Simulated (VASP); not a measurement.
Set up this calculation in VASP 6.6.1, as the native input.

| Property | Result |
| --- | --- |
| Task | single point |
| Functional | PBEsol |
| Potentials or basis | VASP PAW PBE potentials, release 64 (Ga_d, Fe) |
| Cutoff | 520 eV |
| k mesh | 8 × 8 × 8 |
| Occupations | fermi-dirac, width 0.03 eV |
| Spin | collinear spin, typed start |
| Starting moments | [0.0, 3.0, 3.0, 3.0] μB |
| Dipole correction | no |
| Further INCAR settings | ALGO = Normal; EDIFF = 1e-06; NBANDS = 30 |

The structure of GaFe3 lies in POSCAR:

```
GaFe3
1.0
    0.0000000000      2.9849349882      2.9849349882
    2.9849349882      0.0000000000      2.9849349882
    2.9849349882      2.9849349882      0.0000000000
Ga Fe
1 3
Direct
    0.0000000000      0.0000000000      0.0000000000
    0.5000000000      0.5000000000      0.5000000000
    0.7500000000      0.7500000000      0.7500000000
    0.2500000000      0.2500000000      0.2500000000
```

The cell comes from a database or a generator and needn't be the stable form of this composition.

The cell isn't the ideal one: volume scaled by 1.1, PAW files.

These files were run (other wordings do the same):

INCAR

```
  PREC = Accurate
  ENCUT = 520
  EDIFF = 1E-6
  ISMEAR = -1
  SIGMA = 0.03
  LREAL = False
  LASPH = True
  NELM = 150
  ALGO = Normal
  ISIF = 2
  LWAVE = False
  LCHARG = False
  ISPIN = 2
  MAGMOM = 0 3 3 3
  LORBIT = 11
  LMAXMIX = 4
  GGA = PS
  NBANDS = 30
```

KPOINTS

```
Automatic mesh
0
Gamma
  8 8 8
```

Potentials or basis: VASP PAW PBE potentials, release 64 (Ga_d, Fe).

The run is started by

```sh
$ cat potpaw_PBE.64/Ga_d/POTCAR potpaw_PBE.64/Fe/POTCAR > POTCAR
$ mpirun -np 1 vasp_std > vasp.out
```

It gave:

```yaml
Pressure: -19.5 GPa
Band_gap_on_the_k_mesh: none (metal or under the smearing width)
Net_moment: 7.01 μB per cell
Site_moments: Ga -0.11; Fe +2.50, +2.33 μB
Valence_electrons_inside_the_program's_atomic_spheres: Ga 11.70; Fe 7.03, 7.05
```

Caveat: so large a pressure means that the cell lies far from this level's equilibrium, or that cutoff or potentials fall short; the potentials were made for another functional, which shifts forces and pressure.

Wall time 38 s on 1 thread of Intel(R) Xeon(R) 6975P-C (Granite Rapids), on a shared host, peak memory 0.24 GiB.
